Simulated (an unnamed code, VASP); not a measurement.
# CdBr2 in two plane-wave programs

One calculation is typed for both programs; each brings its own data sets. How far apart do they land? The structure shown is the end of the unnamed-code relaxation below.

Main program and level: unnamed code; plane waves, with VASP 6.6.1 beside it; LDA.

### 1. The starting structure

The cell holds 3 atoms: 1 Cd and 2 Br. Cell: a = 3.902 Å, b = 3.901 Å, c = 30.083 Å, α = 90.0°, β = 90.0°, γ = 60.0°. Vacuum lies along c. The height across the vacuum is the one that the program set for its solve, not the one typed.

### 2. The unnamed code: relaxation, LDA

The unnamed code runs on its default PAW (the set named soft_2) files.

This run makes the geometry at which the two programs are then compared.

input.yaml

```yaml
crystal:
  lattice:
    - [4.21707957, 0.0, 0.0]
    - [2.09443261, 3.6598567, 0.0]
    - [0.0, 0.0, 18.87396684]
  atoms:
    - { symbol: Cd, position: [0.66717091, 0.66549302, 0.5] }
    - { symbol: Br, position: [-5.0e-09, 5.0e-09, 0.58322424] }
    - { symbol: Br, position: [0.334341825, 0.330986035, 0.41677576] }
  periodic: [true, true, false]
kpoints:
  mp_grid: { grid: [6, 6, 1] }
scf:
  occupations: { method: fermi_dirac, width: 0.05 }
hamiltonian:
  xc: lda
output:
  forces: true
  stress: true
  write_density: true
  write_potential: true
  elf: true
  volumetric_format: npy
relax:
  f_tol: 0.02
  max_steps: 50
  cell: {}
```

On the command line:

```bash
> dft run input.yaml --threads 1 --pin off --max-ram 4096MiB --backend cpu --events-out ev --progress --plain --runs-dir out
```

Numbers of over 12 decimals in the logs are rounded to 6 here.

Output:

```text
Warning: crystal.periodic: the lattice vector that does not repeat stood 0.000° off the slab's normal, 18.874 Å along it as the deck builds it. The run solves the slab on a vector along the normal, 30.083 Å long, with every atom where it was (on the deck's vector they left 15.73 Å outside them, and the widest stretch free of ions among them is 1.57 Å). A fractional position that the run reports is one of the run's ce [...]
crystal.periodic: the lattice vector that does not repeat stood 0.000° off the slab's normal, 18.874 Å along it as the deck builds it. The run solves the slab on a vector along the normal, 30.083 Å long, with every atom where it was (on the deck's vector they left 15.73 Å outside them, and the widest stretch free of ions among them is 1.57 Å). A fractional position that the run reports is one of the run's cell, which [...]
Engine: dft, aarch64-unknown-linux-gnu
Pseudopotentials: kind: paw
Pseudopotential: Cd, paw, valence charge 20, recommended cutoff 420 eV (normal), Cd.paw
Pseudopotential: Br, paw, valence charge 7, recommended cutoff 420 eV (normal), Br.paw
Functional definition: SPW92
  exchange = slater_x
  correlation = pw_c
Crystal: 3 atoms, lattice volume = 464.300 Å³
Basis set: ecut = 420 eV, 9019 PW (Γ)
Bands: 21, of which v1, the nominal top of the filled ones, is band 17 counted from 1 (16 counted from 0)
Symmetry: 2 space group operations
Space group: P-1 (ITA 2), of the structure as read, at distance tolerance 7.7e-5 Å
k-points: 20 of 36
Non-local potential: Cd, projectors of the file, l = 0: 3, l = 1: 2, l = 2: 2, l = 3: 1
Non-local potential: Br, projectors of the file, l = 0: 2, l = 1: 2, l = 2: 2
PAW form: soft (Blöchl's): semilocal exchange-correlation on the pseudo side does not see the compensation charge
PAW frozen core: Cd, regenerated for the run's functional, and the local potential with it (the file was generated under x = pbe(κ = 0.804, μ = 0.219515), c = pbe(β = 0.066725))
PAW frozen core: Br, regenerated for the run's functional, and the local potential with it (the file was generated under x = pbe(κ = 0.804, μ = 0.219515), c = pbe(β = 0.066725))
PAW one-centre angular grid: Cd, 590 points (default); XC on 64 Gauss nodes
PAW one-centre angular grid: Br, 110 points (default); XC on 64 Gauss nodes
Initial density: superposition of atomic densities (neutral atoms: chi_scale 0, normalization atom), corrected by the library's trained network
Initial wavefunctions: pseudopotential atomic-orbital guess
Functional: x = slater, c = lda
SCF iter   1: F=—  HF=-13507.624102 eV  |F-HF|=—  |Δ(HF+E_count)|=         —  Δρ=2.82e-3  dr2=3.58e-2  ethr=1.77e-3  ⟨swp⟩=16.6  Hψ=3541  notcnv=0
[...]
SCF iter   1: F=—  HF=-13507.975220 eV  |F-HF|=—  |Δ(HF+E_count)|=         —  Δρ=3.47e-4  dr2=6.93e-4  ethr=1.91e-6  ⟨swp⟩=4.0  Hψ=3409  notcnv=0
preconditioner: auto → none  [insulator: Δε(μ)=3.260 eV  Ē_g=11.925 eV  σ=0.050 eV  W_gap=1.00  n_scr=16 (ndim 8)  ℏωp=9.5 eV  f_vac=0.774  D(μ)=0.00/eV (n_scr^D=0)  ε∞_Penn≈1.6]
SCF iter   2: F=—  HF=-13507.975030 eV  |F-HF|=—  |Δ(HF+E_count)|=   1.90e-4  Δρ=1.42e-4  dr2=1.42e-4  ethr=1.91e-6  ⟨swp⟩=2.0  Hψ=670  notcnv=0
SCF iter   3: F=—  HF=-13507.974867 eV  |F-HF|=—  |Δ(HF+E_count)|=   1.63e-4  Δρ=8.15e-5  dr2=4.08e-5  ethr=4.19e-7  ⟨swp⟩=3.1  Hψ=786  notcnv=0
SCF iter   4: F=—  HF=-13507.974856 eV  |F-HF|=—  |Δ(HF+E_count)|=   1.05e-5  Δρ=1.90e-5  dr2=5.93e-7  ethr=1.20e-7  ⟨swp⟩=3.0  Hψ=772  notcnv=0
SCF iter   5: F=-13507.974856 eV  HF=-13507.974856 eV  |F-HF|=2.51e-8  |Δ(HF+E_count)|=   6.98e-8  Δρ=5.99e-6  dr2=6.46e-8  ethr=8.82e-10  ⟨swp⟩=14.7  Hψ=4196  notcnv=0
SCF 5 converged in 5 iterations: F = -13507.974856 eV  dr2 = 6.46e-8
relax step   5: F+E_penalty+E_count = -13507.97485607 eV  Δ(F+E_penalty+E_count) = -2.989e-3 eV  max|allowed force component| = 3.077e-3 eV/Å  Δτ_max = 0.0176 Å  P = -0.004 N/m  Ω = 396.630 Å³  energy of the carried Pulay correction = +2.342e-3 eV  fix = [c, alpha, beta]  reactions: c -0.000 N/m; alpha -0.000, beta +0.000 N/m/rad  (5 SCF iters, dr2 threshold 3.00e-7 eV, accepted)
Initial wavefunctions: pseudopotential atomic-orbital guess (no wavefunctions were taken with the density)
iter 1 solved again at ethr=7.95e-7 eV; its pass at ethr=3.10e-3 eV (dr2=2.70e-4 eV) is discarded
SCF iter   1: F=—  HF=-13507.972436 eV  |F-HF|=—  |Δ(HF+E_count)|=         —  Δρ=9.03e-5  dr2=4.70e-6  ethr=7.95e-7  ⟨swp⟩=5.5  Hψ=5573  notcnv=0
preconditioner: auto → none  [insulator: Δε(μ)=3.270 eV  Ē_g=11.927 eV  σ=0.050 eV  W_gap=1.00  n_scr=16 (ndim 8)  ℏωp=9.5 eV  f_vac=0.774  D(μ)=0.00/eV (n_scr^D=0)  ε∞_Penn≈1.6]
SCF iter   2: F=—  HF=-13507.972437 eV  |F-HF|=—  |Δ(HF+E_count)|=   5.82e-7  Δρ=4.21e-5  dr2=1.23e-6  ethr=1.38e-8  ⟨swp⟩=3.0  Hψ=908  notcnv=0
SCF iter   3: F=—  HF=-13507.972507 eV  |F-HF|=—  |Δ(HF+E_count)|=   7.07e-5  Δρ=1.42e-5  dr2=4.48e-7  ethr=3.61e-9  ⟨swp⟩=2.8  Hψ=790  notcnv=0
SCF iter   4: F=—  HF=-13507.972507 eV  |F-HF|=—  |Δ(HF+E_count)|=   1.02e-7  Δρ=2.42e-6  dr2=4.51e-8  ethr=1.32e-9  ⟨swp⟩=2.4  Hψ=768  notcnv=0
SCF iter   5: F=—  HF=-13507.972507 eV  |F-HF|=—  |Δ(HF+E_count)|=   9.96e-9  Δρ=9.20e-7  dr2=6.74e-10  ethr=1.33e-10  ⟨swp⟩=2.7  Hψ=740  notcnv=0
SCF iter   6: F=—  HF=-13507.972507 eV  |F-HF|=—  |Δ(HF+E_count)|=  2.31e-10  Δρ=2.60e-7  dr2=9.65e-11  ethr=1.98e-12  ⟨swp⟩=3.7  Hψ=982  notcnv=0
SCF iter   7: F=-13507.972507 eV  HF=-13507.972507 eV  |F-HF|=1.64e-11  |Δ(HF+E_count)|=  4.91e-11  Δρ=2.50e-8  dr2=2.07e-12  ethr=1.00e-12  ⟨swp⟩=13.6  Hψ=3141  notcnv=0
SCF 6 converged in 7 iterations: F = -13507.972507 eV  dr2 = 2.07e-12
relax step   6: F+E_penalty+E_count = -13507.97250717 eV  Δ(F+E_penalty+E_count) = +2.349e-3 eV  max|allowed force component| = 2.860e-3 eV/Å  Δτ_max = 0.0000 Å  P = -0.008 N/m  Ω = 396.630 Å³  fix = [c, alpha, beta]  reactions: c -0.000 N/m; alpha +0.000, beta +0.000 N/m/rad  stress off target by 1.43e-2 N/m on what of the cell is left free  SCF on the basis re-selected at this cell (its energy is not comparable with the rows above)  (7 SCF iters)
basis re-selected at this cell: Δ(F+E_penalty+E_count) = +2.349e-3 eV, ΔP = -0.004 N/m vs the last step (what re-selecting the basis moved, of the pressure what is left beyond the Pulay correction that the steps carried, after the strain that the cell walked since its last selection, with what the two solves' SCF thresholds leave and, on support functions, any second-order correction that the steps lacked; it is no measure of the basis error at this ecutwfc). The dense FFT grid was sized anew with the basis: this SCF ran on 27×27×216 points, the steps before it on 30×30×216, so part of this shift can come from that change (see relax.cell in the input reference). [rest of the remark cut]
WARN: The output density's exchange-correlation potential varies sharply where the density is thin. Do not read a vacuum level from v_tot or v_xc, or from such a field of the output density. On a cell that repeats whose density bears no net charge and no dipole along the vacuum's axis use v_es (v_loc + v_h of the components); under efield.dipole_correction with no amplitude use v_es + v_field, which holds any externa [...]
SCF converged after 7 iterations
Free energy (F): -13507.972507 eV
Harris-Foulkes:  -13507.972507 eV  (|F-HF|=1.64e-11)
Internal energy: -13507.972507 eV  (E = F + TS)
E sigma→0 (E₀):  -13507.972507 eV
Fermi energy:    -5.582001 eV
--- Per-component energies (eV) ---
  E_band       = -959.377151
  E_kinetic    = 773.304907
  E_local      = -53655.093854  (includes V_loc(G=0)·N_el)
  E_nonlocal   = 186.088733
  E_hartree    = 26367.293255
  E_xc         = -697.305549
  E_vxc        = -430.266314  (∫ρ·V_xc dr)
  E_paw        = -8270.364974  (= ΣΔE_a)
  E_vpaw       = -567.996976  (= ΣTr[D̂ρ^β])
  E_aug_tail   = 0.000010  (compensation charges beyond the density's cutoff)
  E_ewald      = 21786.925374
  E_core_change = 1.179591  (= ΣΔE_core)
  E_smearing   = -0.000000  (= −TS)
  E_closure    = 0.000000  (closes the sum)
  Σ components = -13507.972507   (vs F -13507.972507, Δ=0.00e0)
--- Forces (eV/Å), atoms counted from 1 ---
  atom   1  Cd     0.00000000     0.00000000     0.00000000
  atom   2  Br     0.00112921     0.00041489    -0.00285966
  atom   3  Br    -0.00112921    -0.00041489     0.00285966
  max |Σ_I F_I| component: 0.00e0 eV/Å
--- 2D stress c σ (N/m, compression-positive) ---
       -0.006010       0.006234       0.000000
        0.006234      -0.009563      -0.000000
        0.000000      -0.000000      -0.000000
  P = ½ c Tr σ = -0.0078 N/m
--- Band table (eV; the first three rows and the last of 20) ---
  k-point 0: bands = [... 13 lower, -7.7675, -7.7672, -7.2588, -7.2565, -3.9863, -2.1446, -0.3603, -0.2206]
  k-point 1: bands = [... 13 lower, -8.0952, -8.0417, -7.9495, -7.3038, -3.2254, -1.2677 (-1.2677°), -0.3621, -0.0828]
  k-point 2: bands = [... 13 lower, -8.7842, -8.5498, -7.7522, -7.3864, -3.1669, -1.2919, 0.4243, 0.7627]
  k-point 19: bands = [... 13 lower, -8.8868, -8.7917, -7.6349, -7.4267, -3.5517, -1.3541, 0.6173, 0.6714]
  ° read free of the cell's end (the report's vacuum.weakly_bound_levels)
--- Relaxed structure (5 steps of the walk, 5 accepted, 1 SCFs on fresh bases) ---
  F+E_penalty+E_count = -13507.97250717 eV   max|allowed force component| = 2.860e-3 eV/Å   (the final SCF, on the basis selected at the relaxed cell)
  cell:  # Å, volume = 396.6300 Å³
    - [3.901532, 0.00653936, 0]
    - [1.943390, 3.382567, 0]
    - [0, 0, 30.083086]
  atoms:
    - { symbol: Cd, position: [0.667171, 0.665493, 0.313697] }
    - { symbol: Br, position: [0.00041696, -0.00122559, 0.365140] }
    - { symbol: Br, position: [0.333925, 0.332212, 0.262254] }
```

Wall time 54 s (1 thread of Arm Neoverse V2, shared host); peak memory 0.56 GiB.

### 3. VASP: single point, LDA

The same cell, functional (in two slightly different forms), mesh and smearing now go to VASP, with its own data sets.

Lines of VASP's logs that name or quote its potential files are left out.

INCAR

```
SYSTEM = CdBr2
ALGO = Normal
DIPOL = 0.5 0.5 0.314
EDIFF = 1E-6
ENCUT = 520
IDIPOL = 3
ISIF = 2
ISMEAR = -1
LASPH = .TRUE.
LCHARG = .FALSE.
LDIPOL = .TRUE.
LREAL = .FALSE.
LWAVE = .FALSE.
NBANDS = 20
NELM = 80
PREC = Accurate
SIGMA = 0.05
```

POSCAR

```
CdBr2
1.0
    3.9015324205      0.0065393618      0.0000000000
    1.9433899033      3.3825666540      0.0000000000
    0.0000000000      0.0000000000     30.0830861842
Cd Br
1 2
Direct
    0.6671709100      0.6654930200      0.3136973169
    0.0004169598     -0.0012255887      0.3651403124
    0.3339248602      0.3322116287      0.2622543214
```

KPOINTS

```
k-points
0
G
  6 6 1
  0 0 0
```

The projector-augmented-wave data sets are Cd and Br (LDA family, release 64).

On the command line:

```bash
> mpirun -np 1 vasp_std > vasp.out
```

Output:

```text
[banner, memory and clock lines left out]
POSCAR found type information on POSCAR CdBr
 POSCAR found :  2 types and       3 ions
 LDA part: xc-table for (Slater(with rela. corr.)+CA(PZ))
 , standard interpolation
 POSCAR, INCAR and KPOINTS ok, starting setup
 FFT: planning ... GRIDC
 FFT: planning ... GRID_SOFT
 FFT: planning ... GRID
 WAVECAR not read
 entering main loop
N       E                     dE             d eps       ncg     rms          rms(c)
DAV:   1     0.222397817340E+03    0.22240E+03   -0.84244E+03   800   0.914E+02
DAV:   2     0.199528595156E+02   -0.20244E+03   -0.19433E+03  1124   0.207E+02
DAV:   3    -0.784619497915E+01   -0.27799E+02   -0.27695E+02   944   0.860E+01
DAV:   4    -0.858730777781E+01   -0.74111E+00   -0.74054E+00   996   0.148E+01
DAV:   5    -0.859496115630E+01   -0.76534E-02   -0.76529E-02  1016   0.144E+00    0.814E+00
DAV:   6    -0.821128559688E+01    0.38368E+00   -0.74431E-01  1128   0.973E+00    0.651E+00
DAV:   7    -0.818789136012E+01    0.23394E-01   -0.46143E-01  1052   0.465E+00    0.726E-01
DAV:   8    -0.816861360595E+01    0.19278E-01   -0.11871E-01   884   0.344E+00    0.469E-01
DAV:   9    -0.816863316959E+01   -0.19564E-04   -0.67581E-03  1020   0.625E-01    0.142E-01
DAV:  10    -0.816872194278E+01   -0.88773E-04   -0.41294E-04  1012   0.183E-01    0.495E-02
DAV:  11    -0.816891141090E+01   -0.18947E-03   -0.11973E-04  1036   0.103E-01    0.244E-02
DAV:  12    -0.816909125462E+01   -0.17984E-03   -0.34624E-05  1076   0.292E-02    0.125E-02
DAV:  13    -0.816917259522E+01   -0.81341E-04   -0.68795E-06  1000   0.153E-02    0.519E-03
DAV:  14    -0.816935371895E+01   -0.18112E-03   -0.43823E-05  1052   0.197E-02    0.605E-03
DAV:  15    -0.816938393571E+01   -0.30217E-04   -0.28225E-06   952   0.804E-03    0.301E-03
DAV:  16    -0.816940500210E+01   -0.21066E-04   -0.20262E-06   912   0.571E-03    0.952E-04
DAV:  17    -0.816941372910E+01   -0.87270E-05   -0.50147E-07   908   0.261E-03    0.840E-04
DAV:  18    -0.816941658423E+01   -0.28551E-05   -0.11699E-07   912   0.148E-03    0.375E-04
DAV:  19    -0.816941730439E+01   -0.72016E-06   -0.48906E-08   880   0.801E-04
   1 F= -.81694173E+01 E0= -.81694173E+01  d E =-.113765E-09
```

(Continued in part 2 of 2.)

[Lines on the potential files, build, host, timing and source positions are cut from VASP's logs without a mark.]

[Logs are printed without paths, hosts, clocks, repeated set-up lines and the standing remarks that a program may print on its own settings, such as how far it seeks lower states.]

[Hosts, paths, dates, database ids (printed as entryN), source tags and the programs' standing remarks are cut or masked in the printed files.]

[VASP runs that did not converge can be left out without a line of their own.]
